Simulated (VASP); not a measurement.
# MoPd (P-6m2) in VASP: notebook

Runs on MoPd. Level: PBEsol. Tasks: single point.

Everything below comes from runs of VASP 6.6.1. Logs are shortened: lines on timing, memory, paths and dates and some standing lists are left out, and cuts for length are marked.

### Step 1. The cell of the first run

Symmetry: P-6m2, No. 187, hexagonal system. Conventional cell: a = 2.803 Å, b = 2.803 Å, c = 4.582 Å, α = 90.00°, β = 90.00°, γ = 120.00°. Within 3.7 Å of Mo (site symmetry -6m2) lie 6 Mo at 2.80 Å and 6 Pd at 2.80 Å. Pd (site symmetry -6m2) has 6 Pd at 2.80 Å and 6 Mo at 2.80 Å within 3.7 Å.

### Step 2. Single point, PBEsol

File INCAR:

```
PREC = Accurate ; ENCUT = 520
EDIFF = 1E-6 ; ISMEAR = -1
SIGMA = 0.05 ; LREAL = False
LASPH = True ; NELM = 60
ALGO = Normal ; ISIF = 2
LWAVE = False ; LCHARG = False
GGA = PS ; NBANDS = 19
```

File KPOINTS:

```
regular mesh
0
Gamma
  12 12 6
```

File POSCAR:

```
MoPd
1.0
    2.8031781950      0.0000000000      0.0000000000
   -1.4015890975      2.4276235274      0.0000000000
    0.0000000000      0.0000000000      4.5815417792
Mo Pd
1 1
Direct
    0.6666666667      0.3333333333      0.5000000000
    0.3333333333      0.6666666667      0.0000000000
```

Potentials or basis: VASP PAW PBE potentials, release 64 (Mo_sv, Pd).

Command:

```bash
> cat potpaw_PBE.64/Mo_sv/POTCAR potpaw_PBE.64/Pd/POTCAR > POTCAR
> mpirun -np 1 vasp_std > vasp.out
```

OUTCAR:

```text
PREC = Accurate
   ENCUT = 520
   EDIFF = 1E-6
   ISMEAR = -1
   LREAL = False
   LASPH = True
   NELM = 60
   ISIF = 2
   GGA = PS

 ion  position               nearest neighbor table
   1  0.667  0.333  0.500-   2 2.80   2 2.80   2 2.80   2 2.80   2 2.80   2 2.80
   2  0.333  0.667  0.000-   1 2.80   1 2.80   1 2.80   1 2.80   1 2.80   1 2.80

  LATTYP: Found a hexagonal cell.
 ALAT       =     2.8031781950
 C/A-ratio  =     1.6344097522

  Lattice vectors:

 A1 = (   2.8031781950,   0.0000000000,   0.0000000000)
 A2 = (  -1.4015890975,   2.4276235274,   0.0000000000)
 A3 = (   0.0000000000,   0.0000000000,   4.5815417792)

Analysis of symmetry for initial positions (statically):
=====================================================================
 Subroutine PRICEL returns:
 Original cell was already a primitive cell.

 Routine SETGRP: Setting up the symmetry group for a
 hexagonal supercell.

 Subroutine GETGRP returns: Found 12 space group operations
 (whereof 12 operations were pure point group operations)
 out of a pool of 24 trial point group operations.

The static configuration has the point symmetry D_3h.

Analysis of symmetry for dynamics (positions and initial velocities):
=====================================================================
 Subroutine PRICEL returns:
 Original cell was already a primitive cell.

 Routine SETGRP: Setting up the symmetry group for a
 hexagonal supercell.

 Subroutine GETGRP returns: Found 12 space group operations
 (whereof 12 operations were pure point group operations)
 out of a pool of 24 trial point group operations.

The dynamic configuration has the point symmetry D_3h.

 Subroutine INISYM returns: Found 12 space group operations
 (whereof 12 operations are pure point group operations),
 and found     1 'primitive' translations

----------------------------------------------------------------------------------------

                                     Primitive cell

  volume of cell :      31.1777

  direct lattice vectors                    reciprocal lattice vectors
     2.803178195  0.000000000  0.000000000     0.356737935  0.205962743  0.000000000
    -1.401589098  2.427623527  0.000000000     0.000000000  0.411925485  0.000000000
     0.000000000  0.000000000  4.581541779     0.000000000  0.000000000  0.218267135

  length of vectors
     2.803178195  2.803178194  4.581541779     0.411925485  0.411925485  0.218267135

  position of ions in fractional coordinates (direct lattice)
[... 77 lines left out ...]
   ENCUT  =  520.0 eV  38.22 Ry    6.18 a.u.   5.21  5.21  8.52*2*pi/ulx,y,z
   NELM   =     60;   NELMIN=  2; NELMDL= -5     # of ELM steps
   EDIFF  = 0.1E-05   stopping-criterion for ELM
   LREAL  =      F    real-space projection
   EDIFFG = 0.1E-04   stopping-criterion for IOM
   NSW    =      0    number of steps for IOM
   IBRION =     -1    ionic relax: 0-MD 1-quasi-New 2-CG
   NFREE  =      0    steps in history (QN), initial steepest desc. (CG)
   ISIF   =      2    stress and relaxation
   ISYM   =      2    0-nonsym 1-usesym 2-fastsym
   POTIM  = 0.5000    time-step for ionic-motion
   TEBEG  =    0.0;   TEEND  =   0.0 temperature during run
   PSTRESS=    0.0 pullay stress
   NELECT =      24.0000    total number of electrons
   NUPDOWN=      -1.0000    fix difference up-down
   EMIN   =  10.00;   EMAX   =-10.00  energy-range for DOS
   EFERMI =   0.00;   METHOD = LEGACY
   ISMEAR =    -1;   SIGMA  =   0.05  broadening in eV -4-tet -1-fermi 0-gaus
   EFERMI_NEDOS =   21; number of points for ismear=-14 and -15
   IALGO  =     38    algorithm
   IMIX   =      4    mixing-type and parameters
     AMIX     =   0.40;   BMIX     =  1.00
     AMIX_MAG =   1.60;   BMIX_MAG =  1.00
  volume/ion in A,a.u.               =      15.59       105.20
  Fermi-wavevector in a.u.,A,eV,Ry     =   1.500366  2.835281 30.628068  2.251100
  Thomas-Fermi vector in A             =   2.611876
   LORBIT       =      0    0 simple, 1 ext, 2 COOP (PROOUT), +10 PAW based schemes
   GGA     = PS    functional components
   LHFCALC =     F    Hartree Fock is set to
   AEXX    =    0.0000 exact exchange contribution
   IVDW    =     0    specifies the selected vdW correction
   LEPSILON=     F    determine dielectric tensor
   LRPA    =     F    only Hartree local field effects (RPA)
 non-spin polarized calculation
  energy-cutoff  :      520.00
  volume of cell :       31.18
 maximum number of plane-waves:       856
 NGX is ok and might be reduce to    24
   NGX = 11   NGY = 11   NGZ = 17

 number of electron      24.0000004 magnetization

 Free energy of the ion-electron system (eV)
  ---------------------------------------------------
  ext. energy  EPLUGINS =         0.00000000
  ---------------------------------------------------
  free energy    TOTEN  =       -17.64179596 eV

  energy without entropy =      -17.62420365  energy(sigma->0) =      -17.63299980

 E-fermi :  10.9487     XC(G=0): -13.3153

 val. band max:       10.9394043534   @ k =   0.0833   0.0833   0.5000
 cond. band min:      10.9638806512   @ k =   0.2500   0.1667   0.1667
 fundamental gap:      0.0244762978
 Fermi energy:        10.9486922311

 k-point     1 :       0.0000    0.0000    0.0000
  band No.  band energies     occupation
      1     -50.0504      2.00000
      2     -24.2525      2.00000
      3     -23.4917      2.00000
      4     -23.4917      2.00000
      5       3.5015      2.00000
      6       5.3887      2.00000
[... 505 lines left out ...]
      6       6.0683      2.00000
[... 11 lines left out ...]
     18      22.0591      0.00000
     19      25.4558      0.00000

 [... further k-points ...]

------------------------ aborting loop because EDIFF is reached ----------------------------------------

  FORCE on cell =-STRESS in cart. coord.  units (eV):
  Direction    XX          YY          ZZ          XY          YZ          ZX
  --------------------------------------------------------------------------------------
  -------------------------------------------------------------------------------------
  Total       -2.5559391     -2.5559391     -2.0230849     -0.0000000     -0.0000000      0.0000000
  in kB     -131.3461602   -131.3461601   -103.9635241     -0.0000000     -0.0000000      0.0000000
  external PRESSURE =    -122.2186148 kB  Pullay stress =       0.0000000 kB

 VOLUME and BASIS-vectors are now :
 -----------------------------------------------------------------------------
  energy-cutoff  :      520.00
  volume of cell :       31.18
      direct lattice vectors                 reciprocal lattice vectors
     2.803178195  0.000000000  0.000000000     0.356737935  0.205962743  0.000000000
    -1.401589098  2.427623527  0.000000000     0.000000000  0.411925485  0.000000000
     0.000000000  0.000000000  4.581541779     0.000000000  0.000000000  0.218267135

 POSITION                                       TOTAL-FORCE (eV/Angst)
 -----------------------------------------------------------------------------------
      1.40159      0.80921      2.29077         0.000000      0.000000      0.000000
     -0.00000      1.61842      0.00000        -0.000000      0.000000      0.000000
 -----------------------------------------------------------------------------------
    total drift:                               -0.000000      0.000000      0.000000

  FREE ENERGIE OF THE ION-ELECTRON SYSTEM (eV)
  ---------------------------------------------------
  free  energy   TOTEN  =       -17.6417959621 eV

  energy  without entropy=      -17.6242036461  energy(sigma->0) =      -17.63299980
```

OSZICAR:

```text
N       E                     dE             d eps       ncg     rms          rms(c)
DAV:   1     0.200927692833E+03    0.20093E+03   -0.14549E+04  2888   0.130E+03
DAV:   2    -0.147212079395E+02   -0.21565E+03   -0.21061E+03  3217   0.363E+02
DAV:   3    -0.189684438460E+02   -0.42472E+01   -0.42157E+01  3285   0.540E+01
DAV:   4    -0.189913437585E+02   -0.22900E-01   -0.22895E-01  3189   0.405E+00
DAV:   5    -0.189916341222E+02   -0.29036E-03   -0.29036E-03  3244   0.471E-01    0.156E+01
DAV:   6    -0.179093821205E+02    0.10823E+01   -0.43926E+00  3137   0.173E+01    0.584E+00
DAV:   7    -0.180116910962E+02   -0.10231E+00   -0.43566E+00  3020   0.132E+01    0.485E+00
DAV:   8    -0.176510832929E+02    0.36061E+00   -0.24965E+00  2981   0.888E+00    0.132E+00
DAV:   9    -0.176436373035E+02    0.74460E-02   -0.59799E-02  3128   0.197E+00    0.353E-01
DAV:  10    -0.176417923547E+02    0.18449E-02   -0.93863E-03  3190   0.658E-01    0.119E-01
DAV:  11    -0.176417990387E+02   -0.66840E-05   -0.19490E-04  3149   0.123E-01    0.248E-02
DAV:  12    -0.176417956005E+02    0.34382E-05   -0.12268E-05  3206   0.301E-02    0.928E-03
DAV:  13    -0.176417959621E+02   -0.36157E-06   -0.97802E-07  1756   0.791E-03
   1 F= -.17641796E+02 E0= -.17633000E+02  d E =-.175923E-01
```

Wall time 31 s (1 thread of Intel Xeon 6975P-C, shared host); peak memory 0.18 GiB.

What came out:

```yaml
Free_energy: -17.6418 eV
Pressure: -12.2 GPa
Band_gap_on_the_k_mesh: zero (band 12 reaches 12.10 eV, above the bottom of band 13 at 9.98 eV)
```

Stress tensor (GPa, compression positive):
```
-13.13   0.00   0.00
  0.00 -13.13   0.00
  0.00   0.00 -10.40
```

Caveat: the PAW data sets were made with another functional, which shifts forces and pressure a little.

### Step 3. Single point, PBEsol

This run uses another cell than the first one, of 16.05 Å³/atom, 1.030 times its volume.

File INCAR:

```
ALGO = Normal
EDIFF = 1E-6
ENCUT = 520
GGA = PS
ISIF = 2
ISMEAR = -1
LASPH = True
LCHARG = True
LELF = True
LREAL = False
LVHAR = True
LWAVE = False
NBANDS = 19
NELM = 60
PREC = Accurate
SIGMA = 0.05
```

File KPOINTS:

```
k-points
0
Gamma
  12 12 6
```

File POSCAR:

```
MoPd
1.0
    2.8306620867      0.0000000000      0.0000000000
   -1.4153310434      2.4514252758      0.0000000000
    0.0000000000      0.0000000000      4.6264617200
Mo Pd
1 1
Direct
    0.6666666667      0.3333333333      0.5000000000
    0.3333333333      0.6666666667      0.0000000000
```

Potentials or basis: VASP PAW PBE potentials, release 64 (Mo_sv, Pd).

Command:

```bash
> cat potpaw_PBE.64/Mo_sv/POTCAR potpaw_PBE.64/Pd/POTCAR > POTCAR
> mpirun -np 1 vasp_std > vasp.out
```

It took 44 s on 1 thread of Intel Xeon 6975P-C, shared host; peak memory 0.19 GiB.

The run converged. Its results:

```
Free energy            : -17.5562 eV
Pressure               : -17.4 GPa
Band gap on the k mesh : zero (band 12 reaches 11.60 eV, above the bottom of band 13 at 9.54 eV)
```

Stress tensor (GPa, compression positive):
```
-18.30   0.00   0.00
  0.00 -18.30   0.00
  0.00   0.00 -15.71
```

Levels at points of the mesh, in eV from the Fermi level:
| k point | band 10 | band 11 | band 12 | band 13 | band 14 | band 15 |
| --- | --- | --- | --- | --- | --- | --- |
| (0.00, 0.00, 0.00) | -2.14 | -2.14 | -0.52 | -0.52 | 0.66 | 2.11 |
| (0.50, 0.00, 0.00) | -1.90 | -1.03 | -0.75 | 1.99 | 2.78 | 3.90 |
| (0.00, 0.00, 0.50) | -2.33 | -2.33 | -1.74 | -0.05 | -0.05 | 2.07 |
| (0.50, 0.00, 0.50) | -0.77 | -0.67 | 0.84 | 1.23 | 2.21 | 3.34 |

Caveat: the PAW data sets were made with another functional, which shifts forces and pressure a little.

### Step 4. Single point, PBEsol

This run uses another cell than the first one, of 16.51 Å³/atom, 1.059 times its volume.

File INCAR:

```
PREC = Accurate
ENCUT = 520
EDIFF = 1E-7
ISMEAR = -1
SIGMA = 0.05
LREAL = F
LASPH = T
NELM = 80
ALGO = Normal
ISIF = 2
LWAVE = F
LCHARG = F
GGA = PS
NBANDS = 19
```

File KPOINTS:

```
regular mesh
0
Gamma
  12 12 6
```

File POSCAR:

```
MoPd
1.0
    2.8576223959      0.0000000000      0.0000000000
   -1.4288111980      2.4747735884      0.0000000000
    0.0000000000      0.0000000000      4.6705259122
Mo Pd
1 1
Direct
    0.6666666667      0.3333333333      0.5000000000
    0.3333333333      0.6666666667      0.0000000000
```

Potentials or basis: VASP PAW PBE potentials, release 64 (Mo_sv, Pd).

Command:

```bash
> cat potpaw_PBE.64/Mo_sv/POTCAR potpaw_PBE.64/Pd/POTCAR > POTCAR
> mpirun -np 1 vasp_std > vasp.out
```

OUTCAR:

```text
PREC = Accurate
   ENCUT = 520
   EDIFF = 1E-7
   ISMEAR = -1
   LREAL = F
   LASPH = T
   NELM = 80
   ISIF = 2
   GGA = PS

 ion  position               nearest neighbor table
   1  0.667  0.333  0.500-   2 2.86   2 2.86   2 2.86   2 2.86   2 2.86   2 2.86
   2  0.333  0.667  0.000-   1 2.86   1 2.86   1 2.86   1 2.86   1 2.86   1 2.86

  LATTYP: Found a hexagonal cell.
 ALAT       =     2.8576223959
 C/A-ratio  =     1.6344097523

  Lattice vectors:

 A1 = (   2.8576223959,   0.0000000000,   0.0000000000)
 A2 = (  -1.4288111980,   2.4747735884,   0.0000000000)
 A3 = (   0.0000000000,   0.0000000000,   4.6705259122)

Analysis of symmetry for initial positions (statically):
=====================================================================
 Subroutine PRICEL returns:
 Original cell was already a primitive cell.

 Routine SETGRP: Setting up the symmetry group for a
 hexagonal supercell.

 Subroutine GETGRP returns: Found 12 space group operations
 (whereof 12 operations were pure point group operations)
 out of a pool of 24 trial point group operations.

[... 152 lines left out ...]
 number of electron      23.9999997 magnetization

 Free energy of the ion-electron system (eV)
  ---------------------------------------------------
  ext. energy  EPLUGINS =         0.00000000
  ---------------------------------------------------
  free energy    TOTEN  =       -17.44300788 eV

  energy without entropy =      -17.42419767  energy(sigma->0) =      -17.43360277

 E-fermi :  10.0279     XC(G=0): -12.9795

 val. band max:       10.0243389150   @ k =   0.0833   0.0833   0.5000
 cond. band min:      10.0327712157   @ k =   0.0833   0.0000   0.3333
 fundamental gap:      0.0084323007
 Fermi energy:        10.0278614590

 k-point     1 :       0.0000    0.0000    0.0000
  band No.  band energies     occupation
      1     -50.9974      2.00000
      2     -25.1832      2.00000
      3     -24.5179      2.00000
      4     -24.5179      2.00000
      5       2.9322      2.00000
      6       4.8586      2.00000
[... 505 lines left out ...]
      6       5.5190      2.00000
[... 11 lines left out ...]
     18      20.5640      0.00000
     19      24.0341      0.00000

 [... further k-points ...]
[... 5 lines left out ...]
  --------------------------------------------------------------------------------------
  -------------------------------------------------------------------------------------
  Total       -4.6552283     -4.6552283     -4.1456660      0.0000000      0.0000000      0.0000000
  in kB     -225.8111950   -225.8111949   -201.0938495      0.0000000      0.0000000      0.0000000
  external PRESSURE =    -217.5720798 kB  Pullay stress =       0.0000000 kB

 VOLUME and BASIS-vectors are now :
 -----------------------------------------------------------------------------
  energy-cutoff  :      520.00
  volume of cell :       33.03
      direct lattice vectors                 reciprocal lattice vectors
     2.857622396  0.000000000  0.000000000     0.349941266  0.202038684  0.000000000
    -1.428811198  2.474773588  0.000000000     0.000000000  0.404077369  0.000000000
     0.000000000  0.000000000  4.670525912     0.000000000  0.000000000  0.214108650

 POSITION                                       TOTAL-FORCE (eV/Angst)
 -----------------------------------------------------------------------------------
      1.42881      0.82492      2.33526         0.000000      0.000000      0.000000
     -0.00000      1.64985      0.00000        -0.000000      0.000000      0.000000
 -----------------------------------------------------------------------------------
    total drift:                               -0.000000      0.000000      0.000000

  FREE ENERGIE OF THE ION-ELECTRON SYSTEM (eV)
  ---------------------------------------------------
  free  energy   TOTEN  =       -17.4430078765 eV

  energy  without entropy=      -17.4241976697  energy(sigma->0) =      -17.43360277
```

stdout:

```text
POSCAR found type information on POSCAR MoPd
 POSCAR found :  2 types and       2 ions
 scaLAPACK will be used
 -----------------------------------------------------------------------------
|                                                                             |
|                                                                             |
|     You enforced a specific xc type in the INCAR file but a different       |
|     I HOPE YOU KNOW WHAT YOU ARE DOING!                                     |
|                                                                             |
 -----------------------------------------------------------------------------

 LDA part: xc-table for (Slater+PW92), standard interpolation
 POSCAR, INCAR and KPOINTS ok, starting setup
 FFT: planning ... GRIDC
 FFT: planning ... GRID_SOFT
 FFT: planning ... GRID
 WAVECAR not read
 entering main loop
```

It took 46 s on 1 thread of Intel Xeon 6975P-C, shared host; peak memory 0.19 GiB.

Results:

```
Free energy            : -17.4430 eV
Pressure               : -21.8 GPa
Band gap on the k mesh : zero (band 12 reaches 11.12 eV, above the bottom of band 13 at 9.14 eV)
```

Stress tensor (GPa, compression positive):
```
-22.58   0.00   0.00
  0.00 -22.58   0.00
  0.00   0.00 -20.11
```

Caveat: the PAW data sets were made with another functional, which shifts forces and pressure a little.

### Step 5. The runs side by side

| cell | gap on the mesh (eV) | pressure (GPa) |
| --- | --- | --- |
| a = 2.803, b = 2.803, c = 4.582 Å, angles 90.0, 90.0, 120.0°, 2 atoms | none | -12.2 |
| a = 2.831, b = 2.831, c = 4.626 Å, angles 90.0, 90.0, 120.0°, 2 atoms | none | -17.4 |
| a = 2.858, b = 2.858, c = 4.671 Å, angles 90.0, 90.0, 120.0°, 2 atoms | none | -21.8 |

Alike in all rows: task single point; level PBEsol; potentials or basis VASP PAW PBE potentials, release 64 (Mo_sv, Pd); no spin polarisation; k mesh 12 × 12 × 6; cutoff (eV) 520; smearing fermi-dirac 0.05 eV.

Caveats: the PAW data sets were made with another functional, which shifts forces and pressure a little.

Absolute energies hang on the potentials; compare differences alone.
